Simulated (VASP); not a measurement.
# Mg2Si: from the relaxed cell to its vibrations, part 2 of 2

What lattice, stiffness and vibrations does Mg2Si have at one level of theory? The starting structure is a measured crystal structure from the Crystallography Open Database. All runs use PBEsol.

VASP 6.6.1.

So far. Step 3 (Elastic constants): The elastic tensor has C11 = 118.9, C12 = 25.4, C44 = 46.3 GPa; its Hill averages are a bulk modulus of 56.6 and a shear modulus of 46.5 GPa. Step 4 (Modes of the relaxed cell): The zone-centre modes at 21.076 Å³ an atom are T1u 282.2, T2g 260.9 cm⁻¹.

## 5. Modes at 0.97 of that volume

Level of this step: PBEsol; plane waves and PAW (Si, Mg) (VASP).

Shape and positions were first relaxed at this volume, in a run that isn't shown.

INCAR reads:

```
SYSTEM = Mg2Si
PREC = Accurate
ENCUT = 500
EDIFF = 1E-08
NELM = 100
ISMEAR = 0
SIGMA = 0.03
LREAL = .FALSE.
ALGO = Normal
GGA = PS
NBANDS = 10
LORBIT = 11
LWAVE = .FALSE.
LCHARG = .FALSE.
KPAR = 4
IBRION = 8
LEPSILON = .TRUE.
LPEAD = .TRUE.
ISIF = 2
```

POSCAR reads:

```
Mg2Si
1.0
    0.0000000000      3.1300328453      3.1300328453
    3.1300328453      0.0000000000      3.1300328453
    3.1300328453      3.1300328453      0.0000000000
Si Mg
1 2
Direct
    0.0000000000      0.0000000000      0.0000000000
    0.7500000000      0.7500000000      0.7500000000
    0.2500000000      0.2500000000      0.2500000000
```

KPOINTS reads:

```
Automatic mesh
0
Gamma
12 12 12
0 0 0
```

The projector-augmented-wave data sets are Si and Mg (PBE family, release 64).

Run with:

```
$ mpirun -np 4 vasp_std
```

Output:

```text
[... set-up lines as in an earlier step ...]
 entering main loop
       N       E                     dE             d eps       ncg     rms          rms(c)
DAV:   1     0.349783336882E+01    0.34978E+01   -0.26479E+03  1440   0.562E+02
DAV:   2    -0.973860922384E+01   -0.13236E+02   -0.12231E+02  1950   0.669E+01
DAV:   3    -0.102074934059E+02   -0.46888E+00   -0.46742E+00  1804   0.107E+01
DAV:   4    -0.102114465066E+02   -0.39531E-02   -0.39525E-02  1722   0.116E+00
[...]
DAV:  12    -0.966193524778E+01    0.53957E-06   -0.22124E-06  1584   0.632E-03    0.187E-03
DAV:  13    -0.966193522907E+01    0.18712E-07   -0.74035E-08  1596   0.152E-03    0.134E-03
DAV:  14    -0.966193522240E+01    0.66704E-08   -0.50514E-09   844   0.322E-04
   1 F= -.96619352E+01 E0= -.96619283E+01  d E =-.137955E-04
 Linear response reoptimize wavefunctions to high precision
DAV:   1    -0.966193523006E+01   -0.76643E-08   -0.20416E-09  1220   0.193E-04
DAV:   2    -0.966193523005E+01    0.16541E-10   -0.97674E-11   782   0.657E-05
 Linear response to external field (no local field effect), progress :
[...]
force on displaced ion       1 direction 1 :  -5.814   0.000   0.000
 Born effective charge ion    1 direction 1 :   4.233   0.000   0.000
 Linear response progress:
  Degree of freedom:   2/  2
       N       E                     dE             d eps       ncg     rms          rms(c)
RMM:   1    -0.264356882402E-02   -0.26436E-02   -0.16067E-03 12436   0.300E-01
RMM:   2    -0.229057809434E-02    0.35299E-03   -0.12403E-04  8801   0.610E-02    0.303E-02
RMM:   3    -0.227322003586E-02    0.17358E-04   -0.11905E-05  9116   0.175E-02    0.171E-02
RMM:   4    -0.227652297406E-02   -0.33029E-05   -0.75979E-06  8877   0.146E-02    0.436E-03
RMM:   5    -0.227432599959E-02    0.21970E-05   -0.92782E-07  9100   0.477E-03    0.576E-04
RMM:   6    -0.227366875261E-02    0.65725E-06    0.14156E-07  9277   0.810E-04    0.191E-04
RMM:   7    -0.227321764651E-02    0.45111E-06   -0.47942E-09  9334   0.239E-04    0.434E-05
RMM:   8    -0.227327320728E-02   -0.55561E-07    0.40539E-09  9517   0.485E-05    0.470E-06
RMM:   9    -0.227328138070E-02   -0.81734E-08   -0.58631E-10  9626   0.595E-06    0.205E-06
 first order change of Fermi-energy  -0.62074E-06
 force on displaced ion       2 direction 1 :  -4.741   0.000   0.000
 Born effective charge ion    2 direction 1 :   1.990   0.000   0.000
 Born effective charges drift removed
 Linear response finished
```

Elapsed: 78 s, on 4 MPI ranks of Intel Xeon 6975P-C (Granite Rapids), shared host; peak memory 3.2 GiB; 5.1 min of CPU time.

OUTCAR, selected parts (step 5):

```text
  Total        0.7114185      0.7114185      0.7114185      0.0000000      0.0000000     -0.0000000
  in kB       18.5848504     18.5848504     18.5848504      0.0000000      0.0000000     -0.0000000
  external PRESSURE =      18.5848504 kB  Pullay stress =       0.0000000 kB

 POSITION                                       TOTAL-FORCE (eV/Angst)
 -----------------------------------------------------------------------------------
      0.00000      0.00000      0.00000        -0.000000     -0.000000      0.000000
      4.69505      4.69505      4.69505         0.000000      0.000000      0.000000
      1.56502      1.56502      1.56502        -0.000000     -0.000000     -0.000000
 -----------------------------------------------------------------------------------
    total drift:                                0.000000      0.000000      0.000000

 MACROSCOPIC STATIC DIELECTRIC TENSOR IONIC CONTRIBUTION
 ------------------------------------------------------
           1.134880    -0.000000    -0.000000
          -0.000000     1.134880    -0.000000
          -0.000000    -0.000000     1.134880
 ------------------------------------------------------

[... 2 parts as in an earlier step ...]

[... 1 further part left out ...]
```

The dielectric tensor of 1.00 in OUTCAR stands for a response that wasn't computed and is no result.

The zone-centre modes at 20.444 Å³ an atom are T1u 298.0, T2g 271.3 cm⁻¹.

## 6. Modes at 1.03 of that volume

Shape and positions were first relaxed at this volume, in a run that isn't shown.

INCAR is that of step 5.

POSCAR reads:

```
Mg2Si
1.0
    0.0000000000      3.1932828731      3.1932828731
    3.1932828731      0.0000000000      3.1932828731
    3.1932828731      3.1932828731      0.0000000000
Si Mg
1 2
Direct
    0.0000000000      0.0000000000      0.0000000000
    0.7500000000      0.7500000000      0.7500000000
    0.2500000000      0.2500000000      0.2500000000
```

KPOINTS is that of step 5.

Run with:

```
$ mpirun -np 4 vasp_std
```

Output:

```text
[... set-up lines as in an earlier step ...]
 entering main loop
       N       E                     dE             d eps       ncg     rms          rms(c)
DAV:   1     0.367177462766E+01    0.36718E+01   -0.27496E+03  1440   0.567E+02
DAV:   2    -0.970251556975E+01   -0.13374E+02   -0.12622E+02  2016   0.652E+01
DAV:   3    -0.102031426767E+02   -0.50063E+00   -0.49905E+00  1804   0.109E+01
DAV:   4    -0.102071567975E+02   -0.40141E-02   -0.40133E-02  1744   0.118E+00
[...]
DAV:  12    -0.966361753032E+01    0.58069E-06   -0.24470E-06  1594   0.659E-03    0.194E-03
DAV:  13    -0.966361750052E+01    0.29803E-07   -0.79524E-08  1612   0.158E-03    0.155E-03
DAV:  14    -0.966361749924E+01    0.12821E-08   -0.88395E-09   938   0.399E-04
   1 F= -.96636175E+01 E0= -.96636174E+01  d E =-.156004E-06
 Linear response reoptimize wavefunctions to high precision
DAV:   1    -0.966361750780E+01   -0.85612E-08   -0.22849E-09  1370   0.212E-04
DAV:   2    -0.966361750778E+01    0.15461E-10   -0.86731E-11   796   0.597E-05
 Linear response to external field (no local field effect), progress :
[...]
force on displaced ion       1 direction 1 :  -4.668   0.000   0.000
 Born effective charge ion    1 direction 1 :   4.232   0.000   0.000
 Linear response progress:
  Degree of freedom:   2/  2
       N       E                     dE             d eps       ncg     rms          rms(c)
RMM:   1    -0.257303483679E-02   -0.25730E-02   -0.14237E-03 12544   0.292E-01
RMM:   2    -0.222272382601E-02    0.35031E-03   -0.12148E-04  8804   0.598E-02    0.285E-02
RMM:   3    -0.220193819216E-02    0.20786E-04   -0.97796E-06  9170   0.165E-02    0.163E-02
RMM:   4    -0.219776038582E-02    0.41778E-05   -0.61226E-06  8885   0.138E-02    0.422E-03
RMM:   5    -0.219317074116E-02    0.45896E-05   -0.10143E-06  9085   0.473E-03    0.508E-04
RMM:   6    -0.219237800644E-02    0.79273E-06    0.15161E-07  9342   0.745E-04    0.190E-04
RMM:   7    -0.219198915433E-02    0.38885E-06    0.52440E-10  9344   0.222E-04    0.420E-05
RMM:   8    -0.219205378649E-02   -0.64632E-07    0.35084E-09  9510   0.483E-05    0.462E-06
RMM:   9    -0.219206098795E-02   -0.72015E-08   -0.47585E-10  9690   0.573E-06    0.196E-06
 first order change of Fermi-energy  -0.45616E-05
 force on displaced ion       2 direction 1 :  -3.979  -0.000  -0.000
 Born effective charge ion    2 direction 1 :   1.991   0.000   0.000
 Born effective charges drift removed
 Linear response finished
```

Elapsed: 2 min, on 4 MPI ranks; peak memory 3.5 GiB; 7.9 min of CPU time.

OUTCAR, selected parts (step 6):

```text
  Total       -0.6323665     -0.6323665     -0.6323665     -0.0000000      0.0000000     -0.0000000
  in kB      -15.5574097    -15.5574097    -15.5574097     -0.0000000      0.0000000     -0.0000000
  external PRESSURE =     -15.5574097 kB  Pullay stress =       0.0000000 kB

 POSITION                                       TOTAL-FORCE (eV/Angst)
 -----------------------------------------------------------------------------------
      0.00000      0.00000      0.00000        -0.000000     -0.000000     -0.000000
      4.78992      4.78992      4.78992        -0.000000     -0.000000      0.000000
      1.59664      1.59664      1.59664         0.000000      0.000000     -0.000000
 -----------------------------------------------------------------------------------
    total drift:                               -0.000000     -0.000000     -0.000000

 MACROSCOPIC STATIC DIELECTRIC TENSOR IONIC CONTRIBUTION
 ------------------------------------------------------
           1.328950    -0.000000     0.000000
          -0.000000     1.328950     0.000000
           0.000000     0.000000     1.328950
 ------------------------------------------------------

[... 2 parts as in an earlier step ...]

[... 1 further part left out ...]
```

The dielectric tensor of 1.00 in OUTCAR stands for a response that wasn't computed and is no result.

The zone-centre modes at 21.708 Å³ an atom are T1u 267.0, T2g 250.8 cm⁻¹.

## 7. The runs compared

```csv
run,volume (Å³/atom),T1u,T2g,core minutes
relaxation,21.076,-,-,0.347
elastic constants,21.076,-,-,14.5
modes of the relaxed cell,21.076,282.2,260.9,7.8
modes at 0.97 of that volume,20.444,298.0,271.3,5.2
modes at 1.03 of that volume,21.708,267.0,250.8,8.0
```

Modes are in cm⁻¹, degenerate ones as one, matched by symmetry and order. A number in brackets counts the listed modes of one symmetry from the lowest. The symmetry labels come from an automatic analysis and can be wrong where levels nearly coincide. Core minutes are wall time times ranks of the run shown, on a shared host.

## 8. Summary of results

```json
{
  "relaxed volume": "21.08 Å³/atom",
  "bulk modulus from two volumes": "56.9 GPa",
  "Hill shear modulus": "46.5 GPa",
  "mode T1u": "282.2 cm⁻¹",
  "mode T2g": "260.9 cm⁻¹",
  "Grüneisen parameter of T1u": "1.83",
  "Grüneisen parameter of T2g": "1.30"
}
```

What this shows: At the PBEsol level Mg2Si relaxes to 21.08 Å³ an atom. The bulk modulus is 56.9 GPa from the pressures at two volumes and 56.6 GPa as the Hill average of the elastic tensor, so the two routes agree. The mode Grüneisen parameters, from the cells at 0.97 and 1.03 of the volume, run from 1.30 (T2g) to 1.83 (T1u). The elastic run, on an 8×8×8 mesh, has the same modes within 0.3 cm⁻¹. The dielectric constants and Born charges in the logs aren't compared here; at a small gap they can be far off, and in a run without a gap they mean nothing. The frequencies are harmonic, and the splitting of polar modes by their long-range field is left out. All values are for a static lattice. Further runs on this material are not shown.

[Lines on the potential files, build, host, timing and source positions are cut from VASP's logs without a mark.]

[Logs are printed without paths, hosts, clocks, repeated set-up lines and the standing remarks that a program may print on its own settings, such as how far it seeks lower states.]

[Hosts, paths, dates, database ids (printed as entryN), source tags and the programs' standing remarks are cut or masked in the printed files.]
